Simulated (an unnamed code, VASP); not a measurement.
## ZnCu2SiS4 in two plane-wave programs

Wanted: the spread between two codes on one cell, functional and k mesh. The two relaxations start from unlike cells of this crystal (the structure described is the unnamed code's start), so only their ends are compared.

Method: plane waves, with VASP 6.6.1 beside it; PBEsol with D3(BJ), in the unnamed code.

## (1) The structure

Symmetry: Pmn2_1, No. 31, orthorhombic system. Conventional cell: a = 7.437 Å, b = 6.400 Å, c = 6.139 Å, α = 90.00°, β = 90.00°, γ = 90.00°. Nearest to Zn lie 4 S at 2.32 to 2.37 Å. Nearest to Si lie 4 S at 2.13 to 2.14 Å. Nearest to Cu lie 4 S at 2.32 to 2.34 Å. S has 1 Si at 2.13 Å and 1 Zn at 2.32 Å and 2 Cu at 2.33 Å nearest. Nearest to S lie 1 Si at 2.14 Å and 2 Cu at 2.32 Å and 1 Zn at 2.32 Å. S has 1 Si at 2.14 Å and 2 Cu at 2.33 to 2.34 Å and 1 Zn at 2.37 Å nearest. Farther neighbours and most contacts between anions are not listed.

Coordinates:

```cif
data_structure
_symmetry_space_group_name_H-M 'P 1'
_symmetry_Int_Tables_number 1
_cell_length_a 7.4374
_cell_length_b 6.4001
_cell_length_c 6.1394
_cell_angle_alpha 90.000
_cell_angle_beta 90.000
_cell_angle_gamma 90.000
_cell_volume 292.24
loop_
_atom_site_label
_atom_site_type_symbol
_atom_site_fract_x
_atom_site_fract_y
_atom_site_fract_z
_atom_site_occupancy
Zn1 Zn 0.00000 0.34747 0.84124 1
Zn2 Zn 0.50000 0.65253 0.34124 1
Si3 Si 0.00000 0.67430 0.34510 1
Si4 Si 0.50000 0.32570 0.84510 1
Cu5 Cu 0.24741 0.17426 0.33723 1
Cu6 Cu 0.25259 0.82574 0.83723 1
Cu7 Cu 0.75259 0.17426 0.33723 1
Cu8 Cu 0.74741 0.82574 0.83723 1
S9 S 0.00000 0.36110 0.46320 1
S10 S 0.50000 0.63890 0.96320 1
S11 S 0.00000 0.67840 0.99610 1
S12 S 0.50000 0.32160 0.49610 1
S13 S 0.26269 0.17240 0.95890 1
S14 S 0.23731 0.82760 0.45890 1
S15 S 0.73731 0.17240 0.95890 1
S16 S 0.76269 0.82760 0.45890 1
```

## (2) the unnamed code: relaxation of cell and atoms, PBEsol with D3(BJ)

The unnamed code runs on its default PAW (the set named soft_2) files.

The relaxed volume is the usual yardstick between codes: in a stiff, nearly cubic crystal its relative difference is about their pressure difference at one cell divided by the bulk modulus.

input.yaml reads:

```yaml
crystal:
  lattice:
    - [7.4374, 0.0, 0.0]
    - [0.0, 6.4001, 0.0]
    - [0.0, 0.0, 6.1394]
  atoms:
    - { symbol: Zn, position: [0.0, 0.34747, 0.84124] }
    - { symbol: Zn, position: [0.5, 0.65253, 0.34124] }
    - { symbol: Si, position: [0.0, 0.6743, 0.3451] }
    - { symbol: Si, position: [0.5, 0.3257, 0.8451] }
    - { symbol: Cu, position: [0.24741, 0.17426, 0.33723] }
    - { symbol: Cu, position: [0.25259, 0.82574, 0.83723] }
    - { symbol: Cu, position: [0.75259, 0.17426, 0.33723] }
    - { symbol: Cu, position: [0.74741, 0.82574, 0.83723] }
    - { symbol: S, position: [0.0, 0.3611, 0.4632] }
    - { symbol: S, position: [0.5, 0.6389, 0.9632] }
    - { symbol: S, position: [0.0, 0.6784, 0.9961] }
    - { symbol: S, position: [0.5, 0.3216, 0.4961] }
    - { symbol: S, position: [0.26269, 0.1724, 0.9589] }
    - { symbol: S, position: [0.23731, 0.8276, 0.4589] }
    - { symbol: S, position: [0.73731, 0.1724, 0.9589] }
    - { symbol: S, position: [0.76269, 0.8276, 0.4589] }
kpoints:
  mp_grid: { grid: [4, 4, 4] }
hamiltonian:
  xc: pbesol
  dispersion: d3bj
scf:
  occupations: { method: gaussian, width: 0.02 }
output:
  forces: true
  stress: true
  eigenvalues: true
relax:
  adjacent_minimum: "off"
  f_tol: 0.005
  max_steps: 60
  cell: { stress_tol: 0.03 }
```

Command:

```
$ dft run input.yaml --threads 8 --pin off --max-ram 16384MiB --backend cpu --events-out ev --progress --plain --runs-dir out
```

Numbers of over 12 decimals in the logs are rounded to 6 here.

The log of the run:

```text
Engine: dft, aarch64-unknown-linux-gnu
Pseudopotentials: kind: paw
Pseudopotential: Zn, paw, valence charge 12, recommended cutoff 420 eV (normal), Zn.paw
Pseudopotential: Si, paw, valence charge 4, recommended cutoff 420 eV (normal), Si.paw
Pseudopotential: Cu, paw, valence charge 19, recommended cutoff 420 eV (normal), Cu.paw
Pseudopotential: S, paw, valence charge 6, recommended cutoff 420 eV (normal), S.paw
Functional definition: PBEsol
  exchange = pbesol_x
  correlation = pbesol_c
Crystal: 16 atoms, lattice volume = 292.236 Å³
Basis set: ecut = 420 eV, 5697 PW (Γ), exchange–correlation on 100×90×90 points (8 copies of the dense FFT grid, shifted against one another)
Bands: 94, of which v1, the nominal top of the filled ones, is band 78 counted from 1 (77 counted from 0)
Symmetry: 4 space group operations
Space group: Pmn21 (ITA 31), of the structure as read, at distance tolerance 6.6e-5 Å
k-points: 27 of 64 (time reversal used)
Non-local potential: Zn, projectors of the file, l = 0: 2, l = 1: 2, l = 2: 3, l = 3: 1
Non-local potential: Si, projectors of the file, l = 0: 2, l = 1: 2, l = 2: 2
Non-local potential: Cu, projectors of the file, l = 0: 3, l = 1: 2, l = 2: 3, l = 3: 1
Non-local potential: S, projectors of the file, l = 0: 2, l = 1: 2, l = 2: 2
PAW form: soft (Blöchl's): semilocal exchange-correlation on the pseudo side does not see the compensation charge
PAW frozen core: Zn, regenerated for the run's functional, and the local potential with it (the file was generated under x = pbe(κ = 0.804, μ = 0.219515), c = pbe(β = 0.066725))
PAW frozen core: Si, regenerated for the run's functional, and the local potential with it (the file was generated under x = pbe(κ = 0.804, μ = 0.219515), c = pbe(β = 0.066725))
PAW frozen core: Cu, regenerated for the run's functional, and the local potential with it (the file was generated under x = pbe(κ = 0.804, μ = 0.219515), c = pbe(β = 0.066725))
PAW frozen core: S, regenerated for the run's functional, and the local potential with it (the file was generated under x = pbe(κ = 0.804, μ = 0.219515), c = pbe(β = 0.066725))
PAW one-centre angular grid: Zn, 590 points (default); XC on 64 Gauss nodes
PAW one-centre angular grid: Si, 110 points (default); XC on 64 Gauss nodes
PAW one-centre angular grid: Cu, 590 points (default); XC on 64 Gauss nodes
PAW one-centre angular grid: S, 110 points (default); XC on 64 Gauss nodes
Initial density: superposition of atomic densities (neutral atoms: chi_scale 0, normalization atom), corrected by the library's trained network
Initial wavefunctions: pseudopotential atomic-orbital guess
Functional: x = pbesol(κ = 0.804, μ = 0.123457), c = pbesol(β = 0.046)
SCF iter   1: F=—  HF=-41252.785073 eV  |F-HF|=—  |Δ(HF+E_count)|=         —  Δρ=9.23e-3  dr2=1.70e-1  ethr=1.77e-3  ⟨swp⟩=6.9  Hψ=10736  notcnv=0  defer=37
preconditioner: auto → Resta (q_TF=auto, 2.457 Å⁻¹)  ε∞=8.3  [insulator: Δε(μ)=1.120 eV  Ē_g=8.976 eV  σ=0.020 eV  W_gap=1.00  n_scr=80 (ndim 8)  ℏωp=24.2 eV  f_vac=0.028  D(μ)=0.00/eV (n_scr^D=0)  ε∞_Penn≈8.3]
SCF iter   2: F=—  HF=-41252.775427 eV  |F-HF|=—  |Δ(HF+E_count)|=   9.65e-3  Δρ=7.43e-3  dr2=1.14e-1  ethr=1.09e-4  ⟨swp⟩=2.0  Hψ=5199  notcnv=0  defer=254
SCF iter   3: F=—  HF=-41252.748679 eV  |F-HF|=—  |Δ(HF+E_count)|=   2.67e-2  Δρ=2.41e-3  dr2=1.67e-2  ethr=7.28e-5  ⟨swp⟩=2.0  Hψ=3302  notcnv=0  defer=254
SCF iter   4: F=—  HF=-41252.745354 eV  |F-HF|=—  |Δ(HF+E_count)|=   3.33e-3  Δρ=5.63e-4  dr2=1.17e-3  ethr=1.07e-5  ⟨swp⟩=2.0  Hψ=3657  notcnv=0  defer=254
SCF iter   5: F=—  HF=-41252.745180 eV  |F-HF|=—  |Δ(HF+E_count)|=   1.74e-4  Δρ=2.91e-4  dr2=2.80e-4  ethr=7.52e-7  ⟨swp⟩=2.7  Hψ=4541  notcnv=0  defer=254
SCF iter   6: F=—  HF=-41252.745267 eV  |F-HF|=—  |Δ(HF+E_count)|=   8.69e-5  Δρ=1.39e-4  dr2=4.58e-5  ethr=1.79e-7  ⟨swp⟩=2.0  Hψ=3814  notcnv=0  defer=254
SCF iter   7: F=—  HF=-41252.745292 eV  |F-HF|=—  |Δ(HF+E_count)|=   2.51e-5  Δρ=3.80e-5  dr2=4.91e-6  ethr=2.94e-8  ⟨swp⟩=2.0  Hψ=3705  notcnv=0  defer=254
SCF iter   8: F=—  HF=-41252.745298 eV  |F-HF|=—  |Δ(HF+E_count)|=   5.43e-6  Δρ=2.81e-5  dr2=2.13e-6  ethr=3.15e-9  ⟨swp⟩=2.0  Hψ=3670  notcnv=0  defer=254
SCF iter   9: F=-41252.745298 eV  HF=-41252.745298 eV  |F-HF|=7.82e-9  |Δ(HF+E_count)|=   5.40e-7  Δρ=5.73e-6  dr2=7.01e-8  ethr=6.41e-11  ⟨swp⟩=9.7  Hψ=12874  notcnv=0
SCF 1 converged in 9 iterations: F = -41252.745298 eV  dr2 = 7.01e-8
  greatest PAW one-centre occupation: 1.000 electrons in one spin orbital (limit 2), on the Cu atom at site 7 (counted from 0), in its partial waves of l = 0
relax step   1: F+E_penalty+E_count = -41252.74529813 eV  Δ(F+E_penalty+E_count) = +0.000e0 eV  max|allowed force component| = 7.140e-1 eV/Å  Δτ_max = 0.0000 Å  P = -5.048 GPa  Ω = 292.236 Å³  (9 SCF iters, dr2 threshold 1.00e-7 eV, accepted)
[...]
SCF iter   6: F=—  HF=-41253.303888 eV  |F-HF|=—  |Δ(HF+E_count)|=   1.01e-7  Δρ=1.87e-6  dr2=3.60e-9  ethr=2.73e-11  ⟨swp⟩=2.0  Hψ=4644  notcnv=0
SCF iter   7: F=—  HF=-41253.303888 eV  |F-HF|=—  |Δ(HF+E_count)|=  8.00e-10  Δρ=3.63e-7  dr2=1.52e-10  ethr=2.31e-12  ⟨swp⟩=2.0  Hψ=3978  notcnv=0
SCF iter   8: F=—  HF=-41253.303888 eV  |F-HF|=—  |Δ(HF+E_count)|=  1.46e-10  Δρ=1.76e-7  dr2=5.92e-11  ethr=1.00e-12  ⟨swp⟩=4.0  Hψ=8505  notcnv=0
SCF iter   9: F=-41253.303888 eV  HF=-41253.303888 eV  |F-HF|=7.28e-12  |Δ(HF+E_count)|=  7.28e-12  Δρ=2.16e-8  dr2=1.48e-12  ethr=1.00e-12  ⟨swp⟩=4.0  Hψ=7114  notcnv=0
SCF 8 converged in 9 iterations: F = -41253.303888 eV  dr2 = 1.48e-12
relax step   8: F+E_penalty+E_count = -41253.30388841 eV  Δ(F+E_penalty+E_count) = +5.724e-3 eV  max|allowed force component| = 2.212e-3 eV/Å  Δτ_max = 0.0000 Å  P = -0.001 GPa  Ω = 272.353 Å³  stress off target by 9.95e-3 GPa  SCF on the basis re-selected at this cell (its energy is not comparable with the rows above)  (9 SCF iters)
basis re-selected at this cell: Δ(F+E_penalty+E_count) = +5.724e-3 eV, ΔP = -0.001 GPa vs the last step (what re-selecting the basis moved, of the pressure what is left beyond the Pulay correction that the steps carried, after the strain that the cell walked since its last selection, with what the two solves' SCF thresholds leave and, on support functions, any second-order correction that the steps lacked; it is no m [...]
SCF converged after 9 iterations
Free energy (F): -41253.303888 eV
Harris-Foulkes:  -41253.303888 eV  (|F-HF|=7.28e-12)
Internal energy: -41253.303888 eV  (E = F + TS)
E sigma→0 (E₀):  -41253.303888 eV
Fermi energy:    9.556764 eV
--- Per-component energies (eV) ---
  E_band       = -1862.208767
  E_kinetic    = 2420.975142
  E_local      = -28201.384722  (includes V_loc(G=0)·N_el)
  E_nonlocal   = 3098.931851
  E_hartree    = 12428.173563
  E_xc         = -1511.992525
  E_vxc        = -1367.768640  (∫ρ·V_xc dr)
  E_paw        = -15777.648547  (= ΣΔE_a)
  E_vpaw       = -2669.309778  (= ΣTr[D̂ρ^β])
  E_aug_tail   = 0.000343  (compensation charges beyond the density's cutoff)
  E_ewald      = -13708.411843
  E_disp       = -4.925385  (pairwise vdW)
  E_core_change = 2.978234  (= ΣΔE_core)
  E_smearing   = -0.000000  (= −TS)
  E_closure    = -0.000000  (closes the sum)
  Σ components = -41253.303888   (vs F -41253.303888, Δ=0.00e0)
--- Forces (eV/Å), atoms counted from 1 ---
  atom   1  Zn     0.00000000     0.00007613     0.00049596
  atom   2  Zn    -0.00000000    -0.00007613     0.00049596
  atom   3  Si    -0.00000000     0.00221173     0.00092833
  atom   4  Si     0.00000000    -0.00221173     0.00092833
  atom   5  Cu    -0.00019244    -0.00007312    -0.00065669
  atom   6  Cu     0.00019244     0.00007312    -0.00065669
  atom   7  Cu     0.00019244    -0.00007312    -0.00065669
  atom   8  Cu    -0.00019244     0.00007312    -0.00065669
  atom   9  S      0.00000000    -0.00166205    -0.00017558
  atom  10  S     -0.00000000     0.00166205    -0.00017558
  atom  11  S     -0.00000000    -0.00043646     0.00006479
  atom  12  S      0.00000000     0.00043646     0.00006479
  atom  13  S      0.00134444     0.00048899     0.00000005
  atom  14  S     -0.00134444    -0.00048899     0.00000005
  atom  15  S     -0.00134444     0.00048899     0.00000005
  atom  16  S      0.00134444    -0.00048899     0.00000005
  max |Σ_I F_I| component: 4.31e-7 eV/Å
--- Stress (GPa, compression-positive) ---
       -0.001324      -0.000000      -0.000000
       -0.000000       0.008771       0.000000
       -0.000000       0.000000      -0.009953
  P = ⅓ Tr σ = -0.0008 GPa (-0.008 kbar)
--- Band table (eV; the first three rows and the last of 27) ---
  k-point 0: bands = [... 74 lower, 8.5316, 8.5456, 8.5874, 8.8068, 10.3067, 10.7441, 11.1935, 11.7246, ... 12 higher]
  k-point 1: bands = [... 74 lower, 8.0289, 8.3698, 8.4955, 8.6655, 10.6080, 10.6972, 11.3302, 11.7109, ... 12 higher]
  k-point 2: bands = [... 74 lower, 8.2381, 8.2381, 8.4332, 8.4332, 10.5922, 10.5922, 11.4742, 11.4742, ... 12 higher]
  k-point 26: bands = [... 74 lower, 7.6466, 7.6466, 7.8214, 7.8214, 11.4420, 11.4420, 11.6889, 11.6889, ... 12 higher]
--- Relaxed structure (7 steps of the walk, 6 accepted, 1 SCFs on fresh bases) ---
  F+E_penalty+E_count = -41253.30388841 eV   max|allowed force component| = 2.212e-3 eV/Å   (the final SCF, on the basis selected at the relaxed cell)
  cell:  # Å, volume = 272.3526 Å³
    - [7.195388, 0.0, 0.0]
    - [0.0, 6.284504, 0.0]
    - [0.0, 0.0, 6.022909]
  atoms:
    - { symbol: Zn, position: [0, 0.347343, 0.843637] }
    - { symbol: Zn, position: [0.500000, 0.652657, 0.343637] }
    - { symbol: Si, position: [0, 0.670405, 0.344983] }
    - { symbol: Si, position: [0.500000, 0.329595, 0.844983] }
    - { symbol: Cu, position: [0.247807, 0.172786, 0.333850] }
    - { symbol: Cu, position: [0.252193, 0.827214, 0.833850] }
    - { symbol: Cu, position: [0.752193, 0.172786, 0.333850] }
    - { symbol: Cu, position: [0.747807, 0.827214, 0.833850] }
    - { symbol: S, position: [0, 0.350535, 0.461329] }
    - { symbol: S, position: [0.500000, 0.649465, 0.961329] }
    - { symbol: S, position: [0, 0.682180, 0.990247] }
    - { symbol: S, position: [0.500000, 0.317820, 0.490247] }
    - { symbol: S, position: [0.260554, 0.162728, 0.965002] }
    - { symbol: S, position: [0.239446, 0.837272, 0.465002] }
    - { symbol: S, position: [0.739446, 0.162728, 0.965002] }
    - { symbol: S, position: [0.760554, 0.837272, 0.465002] }
```

It took 2 min on 8 threads of Arm Neoverse V1, shared host; peak memory 1.7 GiB.

[end of part 1 of 2]

[Lines on the potential files, build, host, timing and source positions are cut from VASP's logs without a mark.]

[Logs are printed without paths, hosts, clocks, repeated set-up lines and the standing remarks that a program may print on its own settings, such as how far it seeks lower states.]

[Hosts, paths, dates, database ids (printed as entryN), source tags and the programs' standing remarks are cut or masked in the printed files.]

[VASP runs that did not converge can be left out without a line of their own.]
